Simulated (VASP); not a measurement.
# Ac (Fm-3m) in VASP: single point with PBE+U

Aim: the single point of Ac with PBE+U.

All numbers are computed with VASP 6.6.1; they aren't measurements. Logs are shortened: lines on timing, memory, paths and dates and some standing lists are left out, and cuts for length are marked.

**1. The undisturbed crystal**

Symmetry: Fm-3m, No. 225, cubic system. Conventional cell: a = 5.311 Å, b = 5.311 Å, c = 5.311 Å, α = 90.00°, β = 90.00°, γ = 90.00°. Ac (site symmetry m-3m) has 12 Ac at 3.76 Å as nearest neighbours.

**2. Single point, PBE+U, non-collinear spin, zero start, spin-orbit coupling (volume scaled by 0.96)**

INCAR

```
ALGO = Normal ; EDIFF = 1E-6
ENCUT = 520 ; GGA = PE
GGA_COMPAT = F ; ISIF = 2
ISMEAR = -1 ; LASPH = T
LCHARG = T ; LDAU = T
LDAUJ = 0 ; LDAUL = 3
LDAUPRINT = 1 ; LDAUTYPE = 2
LDAUU = 4 ; LMAXMIX = 6
LORBIT = 11 ; LORBMOM = T
LREAL = F ; LSORBIT = T
LVHAR = T ; LWAVE = F
MAGMOM = 0 0 0 ; NBANDS = 22
NELM = 150 ; PREC = Accurate
SIGMA = 0.1
```

KPOINTS

```
k-points
0
Gamma
  7 7 7
```

POSCAR

```
Ac
1.0
    0.0000000000      2.6196104654      2.6196104654
    2.6196104654      0.0000000000      2.6196104654
    2.6196104654      2.6196104654      0.0000000000
Ac
1
Direct
    0.0000000000      0.0000000000      0.0000000000
```

Potentials or basis: VASP PAW PBE potentials, release 64 (Ac).

On the command line:

```console
$ cat potpaw_PBE.64/Ac/POTCAR > POTCAR
$ mpirun -np 1 vasp_ncl > vasp.out
```

OUTCAR:

```text
EDIFF = 1E-6
   ENCUT = 520
   GGA = PE
   ISIF = 2
   ISMEAR = -1
   LASPH = T
   LORBIT = 11
   LREAL = F
   LSORBIT = T
   NELM = 150
   PREC = Accurate

 ion  position               nearest neighbor table
   1  0.000  0.000  0.000-

  LATTYP: Found a face centered cubic cell.
 ALAT       =     5.2392209308

  Lattice vectors:

 A1 = (   0.0000000000,   2.6196104654,   2.6196104654)
 A2 = (   2.6196104654,   0.0000000000,   2.6196104654)
 A3 = (   2.6196104654,   2.6196104654,   0.0000000000)

Analysis of symmetry for initial positions (statically):
=====================================================================
 Subroutine PRICEL returns:
 Original cell was already a primitive cell.

 Routine SETGRP: Setting up the symmetry group for a
 face centered cubic supercell.

 Subroutine GETGRP returns: Found 48 space group operations
 (whereof 48 operations were pure point group operations)
 out of a pool of 48 trial point group operations.

The static configuration has the point symmetry O_h .

Analysis of symmetry for dynamics (positions and initial velocities):
=====================================================================
 Subroutine PRICEL returns:
 Original cell was already a primitive cell.

 Routine SETGRP: Setting up the symmetry group for a
 face centered cubic supercell.

 Subroutine GETGRP returns: Found 48 space group operations
 (whereof 48 operations were pure point group operations)
 out of a pool of 48 trial point group operations.

The dynamic configuration has the point symmetry O_h .

Analysis of structural, dynamic, and magnetic symmetry:
=====================================================================
 Subroutine PRICEL returns:
 Original cell was already a primitive cell.

 Routine SETGRP: Setting up the symmetry group for a
 face centered cubic supercell.

 Subroutine GETGRP returns: Found 48 space group operations
 (whereof 48 operations were pure point group operations)
 out of a pool of 48 trial point group operations.

The overall configuration has the point symmetry O_h .

 Subroutine INISYM returns: Found 48 space group operations
 (whereof 48 operations are pure point group operations),
 and found     1 'primitive' translations

----------------------------------------------------------------------------------------

                                     Primitive cell

  volume of cell :      35.9534

  direct lattice vectors                    reciprocal lattice vectors
     0.000000000  2.619610465  2.619610465    -0.190868072  0.190868072  0.190868072
     2.619610465  0.000000000  2.619610465     0.190868072 -0.190868072  0.190868072
     2.619610465  2.619610465  0.000000000     0.190868072  0.190868072 -0.190868072

  length of vectors
     3.704688648  3.704688648  3.704688648     0.330593199  0.330593199  0.330593199

  position of ions in fractional coordinates (direct lattice)
     0.000000000  0.000000000  0.000000000

  ion indices of the primitive-cell ions
   primitive index   ion index
                 1           1

[... 164 lines left out ...]
  o =  0.0036  v =  0.4563  0.0000  0.3534  0.0029 -0.0000  0.0000  0.0000 -0.0125 -0.0000 -0.0097 -0.0000 -0.0017  0.0000  0.0023      0.0000 -0.0000  0.0000 -0.0158  0.3534 -0.0000 -0.4563 -0.0023  0.0000 -0.0017  0.5771  0.0097  0.0000 -0.0125
  o =  0.0036  v = -0.0127  0.0000 -0.0099  0.1022 -0.0000  0.0000  0.0000 -0.4490 -0.0000 -0.3478 -0.0000 -0.0626 -0.0000  0.0808      0.0000 -0.0000 -0.0000 -0.5680 -0.0099  0.0000  0.0127 -0.0808  0.0000 -0.0626 -0.0161  0.3478 -0.0000 -0.4490
  o =  0.0037  v = -0.3118 -0.0000 -0.2615  0.0151  0.0011  0.0000 -0.0013  0.0012  0.0000  0.0010 -0.0017  0.0047  0.0000 -0.0056      0.0000 -0.0000 -0.0000 -0.0012 -0.2632 -0.0000  0.3141  0.0060 -0.0000  0.0050  0.8161  0.0002 -0.0000 -0.0003
  o =  0.0037  v = -0.0060 -0.0000 -0.0050 -0.8034 -0.0009 -0.0001  0.0011 -0.0542  0.0000 -0.0455  0.0014 -0.2549 -0.0000  0.3037      0.0000 -0.0000  0.0000  0.1438 -0.0046 -0.0000  0.0055 -0.3125 -0.0000 -0.2615  0.0151  0.0469  0.0000 -0.0560
  o =  0.0037  v = -0.5651 -0.0000 -0.4262  0.0003 -0.0006 -0.0002  0.0007  0.0008 -0.0000  0.0007  0.0009  0.0050  0.0000 -0.0066      0.0000 -0.0000  0.0000 -0.0009  0.4251 -0.0000 -0.5638 -0.0064 -0.0000 -0.0048  0.0017  0.0001  0.0182 -0.0002
  o =  0.0037  v =  0.0065 -0.0000  0.0049  0.0063  0.0007 -0.0180 -0.0009  0.0801 -0.0000  0.0605 -0.0011  0.4235  0.0000 -0.5612      0.0000  0.0000 -0.0000 -0.0015 -0.0049 -0.0025  0.0065 -0.5564  0.0000 -0.4194 -0.0000  0.0595 -0.0002 -0.0789
  o =  0.0063  v =  0.0033 -0.0000 -0.0043 -0.0000 -0.0000  0.0000 -0.0000 -0.0000 -1.0000  0.0000 -0.0000 -0.0000 -0.0000 -0.0000      0.0000 -0.0000 -0.0000  0.0000  0.0043 -0.0000  0.0033  0.0000 -0.0014  0.0000 -0.0000  0.0000  0.0054  0.0000
  o =  0.0063  v =  0.0000 -0.2086  0.0000  0.0000  0.0000  0.0053  0.0000 -0.0007  0.0000  0.0009  0.0000 -0.0042  0.0000 -0.0032      0.0000 -0.9780  0.0000 -0.0000 -0.0000 -0.0011 -0.0000 -0.0032  0.0000  0.0042 -0.0000  0.0009 -0.0000  0.0007

 number of electron      10.9999999 magnetization      -0.0000000      0.0000000      0.0000000

 Free energy of the ion-electron system (eV)
  ---------------------------------------------------
  ext. energy  EPLUGINS =         0.00000000
  ---------------------------------------------------
  free energy    TOTEN  =        -5.68250036 eV

  energy without entropy =       -5.64405152  energy(sigma->0) =       -5.66327594

 E-fermi :   8.0682     XC(G=0): -10.3721

 val. band max:        8.0274668181   @ k =   0.2857   0.1429   0.0000
 cond. band min:       8.0987829479   @ k =  -0.4286   0.2857   0.0000
 fundamental gap:      0.0713161298
 Fermi energy:         8.0682112667

 k-point     1 :       0.0000    0.0000    0.0000
  band No.  band energies     occupation
      1     -27.2280      1.00000
      2     -27.2280      1.00000
      3     -10.3696      1.00000
      4     -10.3696      1.00000
      5      -4.0978      1.00000
      6      -4.0978      1.00000
[... 489 lines left out ...]
     21      15.6345      0.00000
     22      15.6481      0.00000

------------------------ aborting loop because EDIFF is reached ----------------------------------------

  FORCE on cell =-STRESS in cart. coord.  units (eV):
  Direction    XX          YY          ZZ          XY          YZ          ZX
  --------------------------------------------------------------------------------------
  -------------------------------------------------------------------------------------
  Total        2.0975201      2.0975201      2.0975201      0.0000000      0.0000000     -0.0000000
  in kB       93.4709307     93.4709307     93.4709307      0.0000000      0.0000000     -0.0000000
  external PRESSURE =      93.4709307 kB  Pullay stress =       0.0000000 kB

 VOLUME and BASIS-vectors are now :
 -----------------------------------------------------------------------------
  energy-cutoff  :      520.00
  volume of cell :       35.95
      direct lattice vectors                 reciprocal lattice vectors
     0.000000000  2.619610465  2.619610465    -0.190868072  0.190868072  0.190868072
     2.619610465  0.000000000  2.619610465     0.190868072 -0.190868072  0.190868072
     2.619610465  2.619610465  0.000000000     0.190868072  0.190868072 -0.190868072

 POSITION                                       TOTAL-FORCE (eV/Angst)
 -----------------------------------------------------------------------------------
      0.00000      0.00000      0.00000        -0.000000     -0.000000      0.000000
 -----------------------------------------------------------------------------------
    total drift:                                0.000000      0.000000      0.000000

  FREE ENERGIE OF THE ION-ELECTRON SYSTEM (eV)
  ---------------------------------------------------
  free  energy   TOTEN  =        -5.6825003640 eV

  energy  without entropy=       -5.6440515175  energy(sigma->0) =       -5.66327594

 orbital moment (x)

 # of ion     p       d       f       tot
 ------------------------------------------------
  1         0.000   0.000  -0.000  -0.000
 ------------------------------------------------
            0.000   0.000  -0.000  -0.000

 orbital moment (y)

 # of ion     p       d       f       tot
 ------------------------------------------------
  1         0.000   0.000   0.000   0.000
 ------------------------------------------------
            0.000   0.000   0.000   0.000

 orbital moment (z)

 # of ion     p       d       f       tot
 ------------------------------------------------
  1         0.000  -0.000   0.000  -0.000
 ------------------------------------------------
            0.000  -0.000   0.000  -0.000

 Spin-Orbit-Coupling matrix elements

 Ion:    1  E_soc:     -3.8082794
 l=   1
     0.0000000    -0.6288981    -0.6288981
    -0.6288981     0.0000000    -0.6288981
    -0.6288981    -0.6288981     0.0000000
 l=   2
     0.0000000    -0.0008544     0.0000000    -0.0008544    -0.0049268
    -0.0008544     0.0000000    -0.0036951    -0.0008544    -0.0012317
     0.0000000    -0.0036951     0.0000000    -0.0036951     0.0000000
    -0.0008544    -0.0008544    -0.0036951     0.0000000    -0.0012317
    -0.0049268    -0.0012317     0.0000000    -0.0012317     0.0000000
 l=   3
     0.0000000    -0.0000039     0.0000000     0.0000000     0.0000000    -0.0000023    -0.0000232
    -0.0000039     0.0000000    -0.0000065     0.0000000    -0.0000065    -0.0000104    -0.0000039
     0.0000000    -0.0000065     0.0000000    -0.0000157    -0.0000003    -0.0000055     0.0000000
     0.0000000     0.0000000    -0.0000157     0.0000000    -0.0000157     0.0000000     0.0000000
     0.0000000    -0.0000065    -0.0000003    -0.0000157     0.0000000    -0.0000055     0.0000000
    -0.0000023    -0.0000104    -0.0000055     0.0000000    -0.0000055     0.0000000    -0.0000023
    -0.0000232    -0.0000039     0.0000000     0.0000000     0.0000000    -0.0000023     0.0000000

 total charge

# of ion       s       p       d       f       tot
--------------------------------------------------
    1        2.141   5.502   0.856   0.044   8.543

 magnetization (x)

# of ion       s       p       d       f       tot
--------------------------------------------------
    1        0.000  -0.000  -0.000   0.000   0.000

 magnetization (y)

# of ion       s       p       d       f       tot
--------------------------------------------------
    1       -0.000   0.000   0.000  -0.000  -0.000

 magnetization (z)

# of ion       s       p       d       f       tot
--------------------------------------------------
    1        0.000   0.000   0.000  -0.000   0.000
```

Run time: 34 s. Hardware: 1 thread of Intel Xeon Platinum 8559C (Emerald Rapids), shared host; peak memory 0.25 GiB.

What came out:

```
Free energy                                           : -5.6825 eV
Pressure                                              : 9.3 GPa
Net moment                                            : 0.00 μB per cell
Valence electrons inside the program's atomic spheres : Ac 8.54
```

Moments on the atoms (μB; x, y, z):
```
Ac  0.00 0.00 0.00
```

Caveat: the U is typed as a test and isn't derived for this compound. The state reached can hang on the start; a lower one may exist.
